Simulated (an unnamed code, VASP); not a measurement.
# HfS2: VASP beside the unnamed code

Aim: how closely do two programs agree when they are given the same cell, functional and k mesh? Of the first pair: The structure shown is the start of the unnamed-code relaxation below; VASP solves that cell, so the two are compared at the walk's first step.

Calculated with the unnamed code; plane waves, with VASP 6.6.1 beside it; PBE with D3(BJ).

### Step 1. Set-up

It takes space group P-3m1 (No. 164, trigonal). The conventional cell has a = 3.588 Å, b = 3.588 Å, c = 5.739 Å, α = 90.00°, β = 90.00°, γ = 120.00°. Nearest to Hf lie 6 S at 2.53 Å. Nearest to S lie 3 Hf at 2.53 Å. Farther neighbours and most contacts between anions are not listed.

### Step 2. The unnamed code: relaxation, PBE with D3(BJ)

The unnamed code runs on its PAW soft_1 files.

The two programs are compared at the cell with which this relaxation starts, whose forces are those of its first step.

Contents of input.yaml:

```yaml
crystal:
  lattice:
    - [3.5879715103, 0.0, 0.0]
    - [-1.7939857551, 3.107274476, 0.0]
    - [0.0, 0.0, 5.7390367087]
  atoms:
    - { symbol: Hf, position: [0.0, 0.0, 0.0] }
    - { symbol: S, position: [0.6666666667, 0.3333333333, 0.7475351127] }
    - { symbol: S, position: [0.3333333333, 0.6666666667, 0.2524648873] }
kpoints:
  mp_grid: { grid: [9, 9, 4] }
hamiltonian:
  xc: pbe
  dispersion: d3bj
  pseudopotentials: { kind: paw, paw: { folder: soft_1 } }
scf:
  occupations: { method: fixed }
output:
  forces: true
  stress: true
  eigenvalues: true
relax:
  adjacent_minimum: "off"
  f_tol: 0.001
  max_steps: 60
  cell: { stress_tol: 0.01, fix: [volume] }
```

The run is started by

```console
$ dft run input.yaml --threads 4 --pin off --max-ram 15360MiB --backend cpu --events-out ev --progress --plain --runs-dir out
```

Numbers of over 12 decimals in the logs are rounded to 6 here.

Log:

```text
Engine: dft, x86_64-unknown-linux-gnu
Pseudopotentials: kind: paw
Pseudopotential: Hf, paw, valence charge 26, recommended cutoff 420 eV (normal), soft_1/Hf.paw
Pseudopotential: S, paw, valence charge 6, recommended cutoff 420 eV (normal), soft_1/S.paw
Functional definition: PBE
  parameter kappa = 0.804
  parameter beta = 0.066725
  exchange = pbe_x(kappa = kappa, mu = beta*pi^2/3)
  correlation = pbe_c(beta = beta)
Crystal: 3 atoms, lattice volume = 63.983 Å³
Basis set: ecut = 420 eV, 1237 PW (Γ), exchange–correlation on 48×48×80 points (8 copies of the dense FFT grid, shifted against one another)
Bands: 23, of which v1, the nominal top of the filled ones, is band 19 counted from 1 (18 counted from 0)
Symmetry: 12 space group operations
Space group: P-3m1 (ITA 164), of the structure as read, at distance tolerance 4.0e-5 Å
k-points: 43 of 324
Non-local potential: Hf, projectors of the file, l = 0: 3, l = 1: 2, l = 2: 2, l = 3: 3
Non-local potential: S, projectors of the file, l = 0: 2, l = 1: 2, l = 2: 1
PAW form: soft (Blöchl's): semilocal exchange-correlation on the pseudo side does not see the compensation charge
PAW one-centre angular grid: Hf, 590 points (default); XC on 64 Gauss nodes
PAW one-centre angular grid: S, 110 points (default); XC on 64 Gauss nodes
Initial density: superposition of atomic densities (chi_scale 0.1, normalization cell, long waves kept (reshape's long-wave potential 0.06 eV rms))
Initial wavefunctions: pseudopotential atomic-orbital guess
Functional: x = pbe(κ = 0.804, μ = 0.219515), c = pbe(β = 0.066725)
SCF iter   1: F=—  HF=-17533.633749 eV  |F-HF|=—  |Δ(HF+E_count)|=         —  Δρ=6.27e-2  dr2=7.53e0  ethr=3.10e-3  ⟨swp⟩=4.6  Hψ=3909  notcnv=0  defer=79
preconditioner: auto → Resta (q_TF=auto, 2.501 Å⁻¹)  ε∞=5.2  [insulator: Δε(μ)=0.284 eV  Ē_g=12.432 eV  n_scr=22 (ndim 8)  ℏωp=25.4 eV  f_vac=0.014  ε∞_Penn≈5.2]
SCF iter   2: F=—  HF=-17532.205336 eV  |F-HF|=—  |Δ(HF+E_count)|=    1.43e0  Δρ=2.47e-2  dr2=6.65e-1  ethr=3.10e-3  ⟨swp⟩=3.2  Hψ=2259  notcnv=0  defer=73
SCF iter   3: F=—  HF=-17532.026420 eV  |F-HF|=—  |Δ(HF+E_count)|=   1.79e-1  Δρ=1.23e-2  dr2=1.38e-1  ethr=1.75e-3  ⟨swp⟩=2.0  Hψ=1720  notcnv=0  defer=80
SCF iter   4: F=—  HF=-17531.998526 eV  |F-HF|=—  |Δ(HF+E_count)|=   2.79e-2  Δρ=5.89e-3  dr2=2.26e-2  ethr=3.64e-4  ⟨swp⟩=2.1  Hψ=1901  notcnv=0  defer=80
SCF iter   5: F=—  HF=-17531.999827 eV  |F-HF|=—  |Δ(HF+E_count)|=   1.30e-3  Δρ=1.97e-3  dr2=2.59e-3  ethr=5.95e-5  ⟨swp⟩=2.0  Hψ=1704  notcnv=0  defer=83
SCF iter   6: F=—  HF=-17532.001286 eV  |F-HF|=—  |Δ(HF+E_count)|=   1.46e-3  Δρ=4.47e-4  dr2=1.55e-4  ethr=6.81e-6  ⟨swp⟩=2.0  Hψ=1730  notcnv=0  defer=83
SCF iter   7: F=—  HF=-17532.001557 eV  |F-HF|=—  |Δ(HF+E_count)|=   2.71e-4  Δρ=1.21e-4  dr2=1.72e-5  ethr=4.09e-7  ⟨swp⟩=2.0  Hψ=1826  notcnv=0  defer=63
SCF iter   8: F=—  HF=-17532.001599 eV  |F-HF|=—  |Δ(HF+E_count)|=   4.20e-5  Δρ=3.07e-5  dr2=6.42e-7  ethr=4.51e-8  ⟨swp⟩=2.0  Hψ=1635  notcnv=0  defer=39
SCF iter   9: F=-17532.001600 eV  HF=-17532.001600 eV  |F-HF|=1.25e-7  |Δ(HF+E_count)|=   1.39e-6  Δρ=9.13e-6  dr2=7.17e-8  ethr=2.63e-10  ⟨swp⟩=10.4  Hψ=6050  notcnv=0
SCF 1 converged in 9 iterations: F = -17532.001600 eV  dr2 = 7.17e-8
  greatest PAW one-centre occupation: 0.999 electrons in one spin orbital (limit 2), on the Hf atom at site 0 (counted from 0), in its partial waves of l = 0
relax step   1: F+E_penalty+E_count = -17532.00160037 eV  Δ(F+E_penalty+E_count) = +0.000e0 eV  max|allowed force component| = 1.866e-1 eV/Å  Δτ_max = 0.0000 Å  P = +1.592 GPa  Ω = 63.983 Å³  fix = [volume]  reactions: volume +1.592 GPa  (9 SCF iters, dr2 threshold 1.00e-7 eV, accepted)
[...]
relax step   3: F+E_penalty+E_count = -17532.00482581 eV  Δ(F+E_penalty+E_count) = -2.974e-3 eV  max|allowed force component| = 1.246e-3 eV/Å  Δτ_max = 0.0153 Å  P = +0.501 GPa  Ω = 63.983 Å³  energy of the carried Pulay correction = -2.400e-18 eV  fix = [volume]  reactions: volume +0.501 GPa  (5 SCF iters, dr2 threshold 3.00e-7 eV, accepted)
[...]
relax step   4: F+E_penalty+E_count = -17532.00484223 eV  Δ(F+E_penalty+E_count) = -1.642e-5 eV  max|allowed force component| = 1.390e-4 eV/Å  Δτ_max = 0.0004 Å  P = +0.532 GPa  Ω = 63.983 Å³  energy of the carried Pulay correction = -2.400e-18 eV  fix = [volume]  reactions: volume +0.532 GPa  (5 SCF iters, dr2 threshold 1.15e-8 eV, accepted)
[...]
relax step   5: F+E_penalty+E_count = -17532.00484263 eV  Δ(F+E_penalty+E_count) = -3.981e-7 eV  max|allowed force component| = 9.682e-6 eV/Å  Δτ_max = 0.0001 Å  P = +0.527 GPa  Ω = 63.983 Å³  energy of the carried Pulay correction = +4.801e-18 eV  fix = [volume]  reactions: volume +0.527 GPa  (5 SCF iters, dr2 threshold 2.62e-10 eV, accepted)
[...]
relax step   6: F+E_penalty+E_count = -17532.00484914 eV  Δ(F+E_penalty+E_count) = -6.513e-6 eV  max|allowed force component| = 3.560e-5 eV/Å  Δτ_max = 0.0000 Å  P = +0.526 GPa  Ω = 63.983 Å³  fix = [volume]  reactions: volume +0.526 GPa  stress off target by 1.00e-3 GPa on what of the cell is left free  SCF on the basis re-selected at this cell (its energy is not comparable with the rows above)  (7 SCF iters)
basis re-selected at this cell: Δ(F+E_penalty+E_count) = -6.513e-6 eV, ΔP = -0.001 GPa vs the last step (what re-selecting the basis moved, of the pressure what is left beyond the Pulay correction that the steps carried, after the strain that the cell walked since its last selection, with what the two solves' SCF thresholds leave and, on support functions, any second-order correction that the steps lacked; it is no measure of the basis error at this ecutwfc). The dense FFT grid was sized anew with the basis: this SCF ran on 25×25×40 points, the steps before it on 24×24×40, so part of this shift can come from that change (see relax.cell in the input reference). [rest of the remark cut]
SCF converged after 7 iterations
Free energy (F): -17532.004849 eV
Harris-Foulkes:  -17532.004849 eV  (|F-HF|=3.64e-12)
Internal energy: -17532.004849 eV  (E = F + TS)
E sigma→0 (E₀):  -17532.004849 eV
Fermi energy:    9.353664 eV
--- Per-component energies (eV) ---
  E_band       = -204.705309
  E_kinetic    = 617.500498
  E_local      = -9203.598947  (includes V_loc(G=0)·N_el)
  E_nonlocal   = 130.152583
  E_hartree    = 4375.356826
  E_xc         = -444.437850
  E_vxc        = -420.310263  (∫ρ·V_xc dr)
  E_paw        = -8914.970266  (= ΣΔE_a)
  E_vpaw       = -79.162915  (= ΣTr[D̂ρ^β])
  E_aug_tail   = 0.000080  (compensation charges beyond the density's cutoff)
  E_ewald      = -4090.967757
  E_disp       = -1.040016  (pairwise vdW)
  E_smearing   = -0.000000  (= −TS)
  E_closure    = -0.000000  (closes the sum)
  Σ components = -17532.004849   (vs F -17532.004849, Δ=0.00e0)
--- Forces (eV/Å), atoms counted from 1 ---
  atom   1  Hf     0.00000000     0.00000000     0.00000000
  atom   2  S     -0.00000000    -0.00000000     0.00003560
  atom   3  S      0.00000000     0.00000000    -0.00003560
  max |Σ_I F_I| component: 9.25e-18 eV/Å
--- Stress (GPa, compression-positive) ---
        0.526656       0.000000      -0.000000
        0.000000       0.526656       0.000000
       -0.000000       0.000000       0.525152
  P = ⅓ Tr σ = 0.5262 GPa (5.262 kbar)
--- Band table (eV; the first three rows and the last of 43) ---
  k-point 0: bands = [... 15 lower, 6.3774, 9.1290, 9.1290, 9.3537, 11.1502, 11.1502, 11.6894, 14.4224]
  k-point 1: bands = [... 15 lower, 6.4082, 8.3230, 9.0254, 9.0254, 11.1185, 11.1185, 11.9182, 14.7068]
  k-point 2: bands = [... 15 lower, 6.4406, 7.1296, 8.9247, 8.9247, 11.0862, 11.0862, 12.0029, 15.0289]
  k-point 42: bands = [... 15 lower, 5.4455, 6.7669, 7.3325, 7.3325, 12.0220, 12.4349, 12.4349, 15.5802]
--- Relaxed structure (5 steps of the walk, 5 accepted, 1 SCFs on fresh bases) ---
  F+E_penalty+E_count = -17532.00484914 eV   max|allowed force component| = 3.560e-5 eV/Å   (the final SCF, on the basis selected at the relaxed cell)
  cell:  # Å, volume = 63.9834 Å³
    - [3.597200, -2.894178348872239e-11, -5.109524916908215e-19]
    - [-1.798600, 3.115266, 0]
    - [-8.172793729824843e-19, -4.718564659857763e-19, 5.709629]
  atoms:
    - { symbol: Hf, position: [0, 0, 0] }
    - { symbol: S, position: [0.666667, 0.333333, 0.744671] }
    - { symbol: S, position: [0.333333, 0.666667, 0.255329] }
```

Run time: 5.3 s. Hardware: 4 threads of Intel Xeon 6975P-C (Granite Rapids), shared host; peak memory 0.47 GiB.

### Step 3. VASP: single point, PBE with D3(BJ), start cell, pair 1

The same cell, functional and mesh now go to VASP, with its own data sets.

Lines of VASP's logs that name or quote its potential files are left out.

Contents of INCAR:

```
SYSTEM = HfS2
PREC = Accurate
ENCUT = 400
EDIFF = 1E-06
NELM = 120
ISMEAR = 0
SIGMA = 0.01
LREAL = .FALSE.
ALGO = Normal
GGA = PE
IVDW = 12
NBANDS = 17
LASPH = .TRUE.
LORBIT = 11
LWAVE = .FALSE.
LCHARG = .FALSE.
ISIF = 2
GGA_COMPAT = .FALSE.
EFERMI = MIDGAP
KPAR = 2
```

Contents of POSCAR:

```
HfS2
1.0
    3.5879720000      0.0000000000      0.0000000000
   -1.7939860000      3.1072740000      0.0000000000
    0.0000000000      0.0000000000      5.7390370000
Hf S
1 2
Direct
    0.0000000000      0.0000000000      0.0000000000
    0.6666666667      0.3333333333      0.7475349959
    0.3333333333      0.6666666667      0.2524648299
```

Contents of KPOINTS:

```
Automatic mesh
0
Gamma
9 9 4
0 0 0
```

The projector-augmented-wave data sets are Hf_pv and S (PBE family, release 64).

The run is started by

```console
$ mpirun -np 2 vasp_std
```

Log:

```text
[banner, memory and clock lines left out]
running    2 mpi-ranks, on    1 nodes
 distrk:  each k-point on    1 cores,    2 groups
 distr:  one band on    1 cores,    1 groups

 POSCAR found type information on POSCAR HfS
 POSCAR found :  2 types and       3 ions
 LDA part: xc-table for (Slater+PW92), standard interpolation
 POSCAR, INCAR and KPOINTS ok, starting setup
 FFT: planning ... GRIDC
 FFT: planning ... GRID_SOFT
 FFT: planning ... GRID
 WAVECAR not read
 entering main loop
       N       E                     dE             d eps       ncg     rms          rms(c)
DAV:   1     0.770896282242E+02    0.77090E+02   -0.96157E+03  1470   0.943E+02
DAV:   2    -0.202924475400E+02   -0.97382E+02   -0.95085E+02  1921   0.215E+02
DAV:   3    -0.245244638401E+02   -0.42320E+01   -0.42209E+01  2005   0.410E+01
DAV:   4    -0.245699952141E+02   -0.45531E-01   -0.45508E-01  2017   0.500E+00
DAV:   5    -0.245709215133E+02   -0.92630E-03   -0.92616E-03  2044   0.648E-01    0.514E+01
DAV:   6    -0.229425247474E+02    0.16284E+01   -0.45025E+00  1710   0.104E+01    0.379E+01
DAV:   7    -0.229061743563E+02    0.36350E-01   -0.16788E+00  1942   0.753E+00    0.324E+00
DAV:   8    -0.228478311822E+02    0.58343E-01   -0.25969E-01  1765   0.297E+00    0.189E+00
DAV:   9    -0.228444052502E+02    0.34259E-02   -0.29393E-02  1921   0.101E+00    0.684E-01
DAV:  10    -0.228445457999E+02   -0.14055E-03   -0.28884E-03  1838   0.293E-01    0.361E-01
DAV:  11    -0.228446139416E+02   -0.68142E-04   -0.20478E-04  1923   0.936E-02    0.229E-01
DAV:  12    -0.228446007424E+02    0.13199E-04   -0.52071E-05  1825   0.393E-02    0.344E-02
DAV:  13    -0.228446022701E+02   -0.15277E-05   -0.54990E-06  2001   0.140E-02    0.509E-03
DAV:  14    -0.228446024335E+02   -0.16345E-06   -0.42152E-07  1159   0.395E-03
   1 F= -.23883575E+02 E0= -.23883575E+02  d E =0.000000E+00
```

Hardware: 2 MPI ranks of Intel Xeon Platinum 8488C (Sapphire Rapids), shared host.

OUTCAR, selected parts (step 3):

```text
ion  position               nearest neighbor table
   1  0.000  0.000  0.000-   3 2.53   3 2.53   3 2.53   2 2.53   2 2.53   2 2.53
   2  0.667  0.333  0.748-   1 2.53   1 2.53   1 2.53
   3  0.333  0.667  0.252-   1 2.53   1 2.53   1 2.53

  LATTYP: Found a hexagonal cell.
 ALAT       =     3.5879720000
 C/A-ratio  =     1.5995211222

 Subroutine GETGRP returns: Found 12 space group operations
 (whereof 12 operations were pure point group operations)

The static configuration has the point symmetry D_3d.

 Found     43 irreducible k-points:

   k-points           NKPTS =     43   k-points in BZ     NKDIM =     43   number of bands    NBANDS=     17

   dimension x,y,z NGX =    24 NGY =   24 NGZ =   40
   dimension x,y,z NGXF=    48 NGYF=   48 NGZF=   80

   ENCUT  =  400.0 eV  29.40 Ry    5.42 a.u.   5.85  5.85  9.36*2*pi/ulx,y,z

   NELECT =      22.0000    total number of electrons

 k-points in reciprocal lattice and weights: Automatic mesh
   0.00000000  0.00000000  0.00000000       0.003
   0.11111111 -0.00000000  0.00000000       0.019
   0.22222222 -0.00000000  0.00000000       0.019
   0.33333333 -0.00000000  0.00000000       0.019
   0.44444444 -0.00000000  0.00000000       0.019
   0.11111111  0.11111111  0.00000000       0.019
   0.22222222  0.11111111  0.00000000       0.037
   0.33333333  0.11111111  0.00000000       0.037
   0.44444444  0.11111111  0.00000000       0.019
[...]
0.33333333  0.22222222  0.50000000       0.037
   0.33333333  0.33333333  0.50000000       0.006

 average (electrostatic) potential at core
       1 -38.7047       2 -86.8065       3 -86.8065

 E-fermi :   4.2980

 k-point     1 :       0.0000    0.0000    0.0000
  band No.  band energies     occupation
    ...
      7       0.9318      2.00000
      8       0.9318      2.00000
      9       3.6874      2.00000
     10       3.6874      2.00000
     11       3.8551      2.00000
     12       5.7322      0.00000
     13       5.7322      0.00000
     14       6.2898      0.00000
     15       9.0979      0.00000
     16       9.0979      0.00000
    ...

 k-point     2 :       0.1111   -0.0000    0.0000
  band No.  band energies     occupation
    ...
      7       0.7684      2.00000
      8       1.0082      2.00000
      9       2.7950      2.00000
     10       3.3340      2.00000
     11       3.8196      2.00000
     12       5.7193      0.00000
     13       6.1470      0.00000
     14       6.5167      0.00000
     15       8.7635      0.00000
     16       9.1013      0.00000
    ...

 k-point     3 :       0.2222   -0.0000    0.0000
  band No.  band energies     occupation
    ...
      7       0.5071      2.00000
      8       1.1724      2.00000
      9       1.3017      2.00000
     10       2.7856      2.00000
     11       3.3945      2.00000
     12       5.3969      0.00000
     13       6.8274      0.00000
     14       7.0448      0.00000
     15       9.1716      0.00000
     16       9.3290      0.00000
    ...

 Edisp (eV)   -1.03897

  Total       0.41199     0.41199     0.37718     0.00000     0.00000    -0.00000
  in kB      10.31653    10.31653     9.44488     0.00000     0.00000    -0.00000
  external pressure =       10.03 kB  Pullay stress =        0.00 kB

  energy-cutoff  :      400.00
  volume of cell :       63.98
      direct lattice vectors                 reciprocal lattice vectors
     3.587972000  0.000000000  0.000000000     0.278708975  0.160912749  0.000000000
    -1.793986000  3.107274000  0.000000000     0.000000000  0.321825497  0.000000000
     0.000000000  0.000000000  5.739037000     0.000000000  0.000000000  0.174245261

 POSITION                                       TOTAL-FORCE (eV/Angst)
 -----------------------------------------------------------------------------------
      0.00000      0.00000      0.00000         0.000000      0.000000     -0.000000
      1.79399      1.03576      4.29013         0.000000     -0.000000     -0.121189
     -0.00000      2.07152      1.44890        -0.000000      0.000000      0.121189
 -----------------------------------------------------------------------------------
    total drift:                                0.000000     -0.000000      0.000521

  FREE ENERGIE OF THE ION-ELECTRON SYSTEM (eV)
  ---------------------------------------------------
  free  energy   TOTEN  =       -23.8835747887 eV

  energy  without entropy=      -23.8835747887  energy(sigma->0) =      -23.88357479

 total charge
# of ion       s       p       d       tot
------------------------------------------
    1        0.315   6.546   1.471   8.331
    2        1.344   2.435   0.000   3.779
    3        1.344   2.435   0.000   3.779
--------------------------------------------------
tot          3.002  11.416   1.471  15.889

[... 3 further parts left out ...]
```

Harder data sets than Hf_pv exist (the GW ones), and pressures, volumes and forces can shift noticeably with them.

### Step 4. Comparison

Known differences besides the potentials themselves: fixed occupations in the unnamed code, narrow Gaussian smearing in VASP; the data sets hold 38 valence electrons in the unnamed code (on its PAW soft_1 files) and 22 in VASP; the cutoff is 420 eV in the unnamed code and 400 eV in VASP. Total energies have different zeros and are not compared.

Forces (eV/Å; atoms numbered as in POSCAR):

| atom | unnamed code x, y, z | VASP x, y, z |
| --- | --- | --- |
| Hf1 | 0.000, 0.000, 0.000 | 0.000, 0.000, 0.000 |
| S2 | 0.000, 0.000, -0.187 | 0.000, 0.000, -0.121 |
| S3 | 0.000, 0.000, 0.187 | 0.000, 0.000, 0.121 |

The forces differ by 31 meV/Å r.m.s., which is 54.0 % of the r.m.s. force of 0.057 eV/Å (both taken over all components).

### Step 5. What the set-up changes

Further runs change the set-up of one program: the unnamed code's method, potentials or start, or VASP's data sets, cutoff or form of LDA. The table gives that difference for each run.

| run | r.m.s. force difference (meV/Å) |
| --- | --- |
| as above | 31 |
| VASP with the data sets Hf_sv and S and a cutoff of 520 eV | 24 |

### Step 6. The unnamed code: relaxation, PBE with D3(BJ)

The two programs are compared at the cell with which this relaxation starts, whose forces are those of its first step. The cell compared in this pair holds 65.93 Å³, against 63.98 Å³ for the pair before.

The structure compared here is the start of the unnamed-code relaxation; VASP solves that cell, so the two are compared at the walk's first step.

Edit input.yaml of step 2 so:

```diff
@@ -2,5 +2,5 @@
   lattice:
-    - [3.5879715103, 0.0, 0.0]
-    - [-1.7939857551, 3.107274476, 0.0]
-    - [0.0, 0.0, 5.7390367087]
+    - [3.6240339418, 0.0, 0.0]
+    - [-1.8120169709, 3.1385054578, 0.0]
+    - [0.0, 0.0, 5.7967193347]
   atoms:
```

The run is started by

```console
$ dft run input.yaml --threads 4 --pin off --max-ram 15360MiB --backend cpu --events-out ev --progress --plain --runs-dir out
```

Log:

```text
[...]
Crystal: 3 atoms, lattice volume = 65.932 Å³
Basis set: ecut = 420 eV, 1279 PW (Γ), exchange–correlation on 50×50×80 points (8 copies of the dense FFT grid, shifted against one another)
Bands: 23, of which v1, the nominal top of the filled ones, is band 19 counted from 1 (18 counted from 0)
Symmetry: 12 space group operations
[...]
k-points: 43 of 324
[...]
--- Relaxed structure (5 steps of the walk, 4 accepted, 1 SCFs on fresh bases) ---
[...]
cell:  # Å, volume = 65.9322 Å³
    - [3.614162, 0, 3.6632357958671043e-19]
    - [-1.807081, 3.129956, -1.8316178979333408e-19]
    - [5.859423533665732e-19, 0, 5.828429]
  atoms:
    - { symbol: Hf, position: [0, 0, 0] }
    - { symbol: S, position: [0.666667, 0.333333, 0.750404] }
    - { symbol: S, position: [0.333333, 0.666667, 0.249596] }
[key lines of the parts left out:]
SCF converged after 9 iterations
Free energy (F): -17532.005016 eV
Fermi energy:    8.779740 eV
P = ⅓ Tr σ = -0.4414 GPa (-4.414 kbar)
```

Wall time 5.1 s (4 threads of Intel Xeon 6975P-C (Granite Rapids), shared host); peak memory 0.46 GiB.

(Part 1 of 2 ends here.)

[Lines on the potential files, build, host, timing and source positions are cut from VASP's logs without a mark.]

[Logs are printed without paths, hosts, clocks, repeated set-up lines and the standing remarks that a program may print on its own settings, such as how far it seeks lower states.]

[Hosts, paths, dates, database ids (printed as entryN), source tags and the programs' standing remarks are cut or masked in the printed files.]

[VASP runs that did not converge can be left out without a line of their own.]
